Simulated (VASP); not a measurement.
# MgCdS2 (Amm2) in VASP: notebook

One crystal, MgCdS2, is run at these levels: PBE; tasks: single point.

All numbers are computed with VASP 6.6.1; they aren't measurements. Logs are shortened: lines on timing, memory, paths and dates and some standing lists are left out, and cuts for length are marked.

## 1. The cell of the first run

The structure is orthorhombic, space group Amm2 (No. 38). Conventional cell: a = 5.386 Å, b = 5.385 Å, c = 5.385 Å, α = 90.00°, β = 90.00°, γ = 90.00°. Mg (site symmetry mm2) has 6 S at 2.69 Å as nearest neighbours. Around Cd (site symmetry mm2) lie 6 S at 2.54 to 2.84 Å. S (site symmetry mm2) is surrounded by 4 Mg at 2.69 Å and 2 Cd at 2.70 Å. S (site symmetry mm2) is surrounded by 4 Cd at 2.54 to 2.84 Å and 2 Mg at 2.69 Å.

The cell comes from a database or a generator and needn't be the stable form of this composition.

## 2. Single point, PBE

The input, INCAR:

```
PREC = Accurate ; ENCUT = 520
EDIFF = 1E-7 ; ISMEAR = 0
SIGMA = 0.03 ; LREAL = False
LASPH = True ; NELM = 100
ALGO = Fast ; ISIF = 2
LWAVE = False ; LCHARG = True
GGA = PE ; LELF = True
LVHAR = True ; NBANDS = 21
```

The input, KPOINTS:

```
Automatic mesh
0
Gamma
  10 10 6
```

The input, POSCAR:

```
MgCdS2
1.0
    3.8076760000      0.0000000000      0.0000000000
    0.0000000000      3.8076760000      0.0000000000
    0.0000000000      0.0000000000      5.3857040000
Mg Cd S
1 1 2
Direct
    0.5000000000      0.5000000000      0.5000000000
    0.0278558410      0.0278558410      0.0000000000
    0.0000000000      0.0000000000      0.5000000000
    0.5000000000      0.5000000000      0.0000000000
```

Potentials or basis: VASP PAW PBE potentials, release 64 (Mg, Cd, S).

On the command line:

```bash
cat potpaw_PBE.64/Mg/POTCAR potpaw_PBE.64/Cd/POTCAR potpaw_PBE.64/S/POTCAR > POTCAR
mpirun -np 1 vasp_std > vasp.out
```

OUTCAR:

```text
PREC = Accurate
   ENCUT = 520
   EDIFF = 1E-7
   ISMEAR = 0
   LREAL = False
   LASPH = True
   NELM = 100
   ISIF = 2
   GGA = PE

 ion  position               nearest neighbor table
   1  0.500  0.500  0.500-   3 2.69   3 2.69   3 2.69   3 2.69   4 2.69   4 2.69   2 3.70   2 3.70

   2  0.028  0.028  0.000-   4 2.54   4 2.70   4 2.70   3 2.70   3 2.70   4 2.84   1 3.70   1 3.70

   3  0.000  0.000  0.500-   1 2.69   1 2.69   1 2.69   1 2.69   2 2.70   2 2.70
   4  0.500  0.500  0.000-   2 2.54   1 2.69   1 2.69   2 2.70   2 2.70   2 2.84

  LATTYP: Found a simple tetragonal cell.
 ALAT       =     3.8076760000
 C/A-ratio  =     1.4144333709

  Lattice vectors:

 A1 = (   3.8076760000,   0.0000000000,   0.0000000000)
 A2 = (   0.0000000000,   3.8076760000,   0.0000000000)
 A3 = (   0.0000000000,   0.0000000000,   5.3857040000)

Analysis of symmetry for initial positions (statically):
=====================================================================
 Subroutine PRICEL returns:
 Original cell was already a primitive cell.

 Routine SETGRP: Setting up the symmetry group for a
 simple tetragonal supercell.

 Subroutine GETGRP returns: Found  4 space group operations
 (whereof  4 operations were pure point group operations)
 out of a pool of 16 trial point group operations.

The static configuration has the point symmetry C_2v.

Analysis of symmetry for dynamics (positions and initial velocities):
=====================================================================
 Subroutine PRICEL returns:
 Original cell was already a primitive cell.

 Routine SETGRP: Setting up the symmetry group for a
 simple tetragonal supercell.

 Subroutine GETGRP returns: Found  4 space group operations
 (whereof  4 operations were pure point group operations)
 out of a pool of 16 trial point group operations.

The dynamic configuration has the point symmetry C_2v.

 Subroutine INISYM returns: Found  4 space group operations
 (whereof  4 operations are pure point group operations),
 and found     1 'primitive' translations

----------------------------------------------------------------------------------------

                                     Primitive cell

  volume of cell :      78.0841

  direct lattice vectors                    reciprocal lattice vectors
     3.807676000  0.000000000  0.000000000     0.262627387  0.000000000  0.000000000
     0.000000000  3.807676000  0.000000000     0.000000000  0.262627387  0.000000000
     0.000000000  0.000000000  5.385704000     0.000000000  0.000000000  0.185676747

  length of vectors
     3.807676000  3.807676000  5.385704000     0.262627387  0.262627387  0.185676747

  position of ions in fractional coordinates (direct lattice)
     0.500000000  0.500000000  0.500000000
     0.027855841  0.027855841  0.000000000
     0.000000000  0.000000000  0.500000000
     0.500000000  0.500000000  0.000000000

  ion indices of the primitive-cell ions
   primitive index   ion index
                 1           1
                 2           2
                 3           3
                 4           4

----------------------------------------------------------------------------------------

 KPOINTS: Automatic mesh

Automatic generation of k-mesh.
 Grid dimensions read from file:
 generate k-points for:   10   10    6

 Generating k-lattice:

  Cartesian coordinates                     Fractional coordinates (reciprocal lattice)
     0.026262739  0.000000000  0.000000000     0.100000000  0.000000000  0.000000000
     0.000000000  0.026262739  0.000000000     0.000000000  0.100000000  0.000000000
     0.000000000  0.000000000  0.030946125     0.000000000  0.000000000  0.166666667

  Length of vectors
     0.026262739  0.026262739  0.030946125

  Shift w.r.t. Gamma in fractional coordinates (k-lattice)
     0.000000000  0.000000000  0.000000000

 Subroutine IBZKPT returns following result:
 ===========================================

 Found    124 irreducible k-points:

 Following reciprocal coordinates:
            Coordinates               Weight
  0.000000  0.000000  0.000000      1.000000
  0.100000  0.000000  0.000000      4.000000
  0.200000  0.000000  0.000000      4.000000
  0.300000  0.000000  0.000000      4.000000
  0.400000  0.000000  0.000000      4.000000
  0.500000  0.000000  0.000000      2.000000
[... 16 lines left out ...]
  0.300000  0.300000  0.000000      2.000000
 -0.300000  0.300000  0.000000      2.000000
 [... further k-points ...]
   k-points           NKPTS =    124   k-points in BZ     NKDIM =    124   number of bands    NBANDS=     21
   number of dos      NEDOS =    301   number of ions     NIONS =      4
   total plane-waves  NPLWV =  31360
   dimension x,y,z NGX =    28 NGY =   28 NGZ =   40
   dimension x,y,z NGXF=    56 NGYF=   56 NGZF=   80
   ions per type =               1   1   2
   NGX,Y,Z   is equivalent  to a cutoff of  12.23, 12.23, 12.35 a.u.
   NGXF,Y,Z  is equivalent  to a cutoff of  24.45, 24.45, 24.69 a.u.
 SYSTEM =  unknown system
   PREC   = accura    normal or accurate (medium, high low for compatibility)
   ISTART =      0    job   : 0-new  1-cont  2-samecut
   ICHARG =      2    charge: 1-file 2-atom 10-const
   ISPIN  =      1    spin polarized calculation?
   LNONCOLLINEAR =      F non collinear calculations
   LSORBIT =      F    spin-orbit coupling
   LASPH  =      T    aspherical Exc in radial PAW
   ENCUT  =  520.0 eV  38.22 Ry    6.18 a.u.   7.08  7.08 10.01*2*pi/ulx,y,z
   NELM   =    100;   NELMIN=  2; NELMDL= -5     # of ELM steps
   EDIFF  = 0.1E-06   stopping-criterion for ELM
   LREAL  =      F    real-space projection
   EDIFFG = 0.1E-05   stopping-criterion for IOM
   NSW    =      0    number of steps for IOM
   IBRION =     -1    ionic relax: 0-MD 1-quasi-New 2-CG
   NFREE  =      0    steps in history (QN), initial steepest desc. (CG)
   ISIF   =      2    stress and relaxation
   ISYM   =      2    0-nonsym 1-usesym 2-fastsym
   POTIM  = 0.5000    time-step for ionic-motion
   TEBEG  =    0.0;   TEEND  =   0.0 temperature during run
   PSTRESS=    0.0 pullay stress
   NELECT =      26.0000    total number of electrons
   NUPDOWN=      -1.0000    fix difference up-down
   EMIN   =  10.00;   EMAX   =-10.00  energy-range for DOS
   EFERMI =   0.00;   METHOD = LEGACY
   ISMEAR =     0;   SIGMA  =   0.03  broadening in eV -4-tet -1-fermi 0-gaus
   EFERMI_NEDOS =   21; number of points for ismear=-14 and -15
   IALGO  =     68    algorithm
   IMIX   =      4    mixing-type and parameters
     AMIX     =   0.40;   BMIX     =  1.00
     AMIX_MAG =   1.60;   BMIX_MAG =  1.00
  volume/ion in A,a.u.               =      19.52       131.73
  Fermi-wavevector in a.u.,A,eV,Ry     =   1.134693  2.144259 17.517892  1.287529
  Thomas-Fermi vector in A             =   2.271397
   LORBIT       =      0    0 simple, 1 ext, 2 COOP (PROOUT), +10 PAW based schemes
   GGA     = PE    functional components
   LHFCALC =     F    Hartree Fock is set to
   AEXX    =    0.0000 exact exchange contribution
   IVDW    =     0    specifies the selected vdW correction
   LEPSILON=     F    determine dielectric tensor
   LRPA    =     F    only Hartree local field effects (RPA)
 non-spin polarized calculation
 RMM-DIIS sequential band-by-band and
 Gauss-broadening in eV      SIGMA  =   0.03
  energy-cutoff  :      520.00
  volume of cell :       78.08
 maximum number of plane-waves:      2128
   NGX = 15   NGY = 15   NGZ = 21

 number of electron      25.9999999 magnetization

 Free energy of the ion-electron system (eV)
  ---------------------------------------------------
  ext. energy  EPLUGINS =         0.00000000
  ---------------------------------------------------
  free energy    TOTEN  =       -14.22586309 eV

  energy without entropy =      -14.22586309  energy(sigma->0) =      -14.22586309

 E-fermi :   3.5766     XC(G=0):  -9.9498

 val. band max:        3.4250203840   @ k =   0.5000   0.0000   0.5000
 cond. band min:       3.7179858972   @ k =   0.5000   0.5000   0.0000
 fundamental gap:      0.2929655132
 Fermi energy:         3.5765856386

 k-point     1 :       0.0000    0.0000    0.0000
  band No.  band energies     occupation
      1      -9.5282      2.00000
      2      -8.3823      2.00000
      3      -4.4174      2.00000
      4      -4.2784      2.00000
      5      -4.1628      2.00000
      6      -4.1465      2.00000
[... 13 lines left out ...]
     20      13.7275      0.00000
     21      13.7333      0.00000

 k-point     2 :       0.1000    0.0000    0.0000
  band No.  band energies     occupation
      1      -9.4685      2.00000
      2      -8.3638      2.00000
      3      -4.4106      2.00000
      4      -4.3084      2.00000
      5      -4.1777      2.00000
      6      -4.1498      2.00000
[... 13 lines left out ...]
     20      12.8514      0.00000
     21      13.4366      0.00000

 k-point     3 :       0.2000    0.0000    0.0000
  band No.  band energies     occupation
      1      -9.2979      2.00000
      2      -8.3217      2.00000
      3      -4.4337      2.00000
      4      -4.3512      2.00000
      5      -4.2257      2.00000
      6      -4.1473      2.00000
[... 13 lines left out ...]
     20      11.9394      0.00000
     21      12.7356      0.00000
[... 457 lines left out ...]
 k-point    23 :       0.3000    0.3000    0.0000
  band No.  band energies     occupation
      1      -8.7482      2.00000
      2      -8.2741      2.00000
      3      -4.4224      2.00000
      4      -4.2663      2.00000
      5      -4.2109      2.00000
      6      -4.1921      2.00000
[... 13 lines left out ...]
     20      11.6571      0.00000
     21      13.2162      0.00000

 k-point    24 :      -0.3000    0.3000    0.0000
  band No.  band energies     occupation
      1      -8.7505      2.00000
      2      -8.2791      2.00000
      3      -4.3809      2.00000
      4      -4.2524      2.00000
      5      -4.2239      2.00000
      6      -4.1828      2.00000
[... 13 lines left out ...]
     20      11.6955      0.00000
     21      13.2613      0.00000

 [... further k-points ...]

------------------------ aborting loop because EDIFF is reached ----------------------------------------

  FORCE on cell =-STRESS in cart. coord.  units (eV):
  Direction    XX          YY          ZZ          XY          YZ          ZX
  --------------------------------------------------------------------------------------
  -------------------------------------------------------------------------------------
  Total        0.2968395      0.2968395     -0.0023732      0.3514140      0.0000000      0.0000000
  in kB        6.0907370      6.0907370     -0.0486952      7.2105297      0.0000000      0.0000000
  external PRESSURE =       4.0442596 kB  Pullay stress =       0.0000000 kB

 VOLUME and BASIS-vectors are now :
 -----------------------------------------------------------------------------
  energy-cutoff  :      520.00
  volume of cell :       78.08
      direct lattice vectors                 reciprocal lattice vectors
     3.807676000  0.000000000  0.000000000     0.262627387  0.000000000  0.000000000
     0.000000000  3.807676000  0.000000000     0.000000000  0.262627387  0.000000000
     0.000000000  0.000000000  5.385704000     0.000000000  0.000000000  0.185676747

 POSITION                                       TOTAL-FORCE (eV/Angst)
 -----------------------------------------------------------------------------------
      1.90384      1.90384      2.69285         0.029730      0.029730      0.000000
      0.10607      0.10607      0.00000        -0.333189     -0.333189      0.000000
      0.00000      0.00000      2.69285        -0.037499     -0.037499      0.000000
      1.90384      1.90384      0.00000         0.340958      0.340958      0.000000
 -----------------------------------------------------------------------------------
    total drift:                               -0.000096     -0.000096     -0.000001

  FREE ENERGIE OF THE ION-ELECTRON SYSTEM (eV)
  ---------------------------------------------------
  free  energy   TOTEN  =       -14.2258630855 eV

  energy  without entropy=      -14.2258630855  energy(sigma->0) =      -14.22586309
```

It took 90 s on 1 thread of Intel Xeon 6975P-C (Granite Rapids), shared host; peak memory 0.33 GiB.

What came out:

| Property | Result |
| --- | --- |
| Free energy | -14.2259 eV |
| Pressure | 0.4 GPa |
| Largest force | 0.482 eV/Å |
| Band gap on the k mesh | 0.29 eV, indirect (least direct gap 1.38 eV) |

Forces in eV/Å, atoms in the order of the input:
```
Mg   0.030  0.030  0.000
Cd  -0.333 -0.333  0.000
S   -0.037 -0.037  0.000
S    0.341  0.341  0.000
```

A k mesh can miss the band edges.

(Continued in part 2 of 2.)
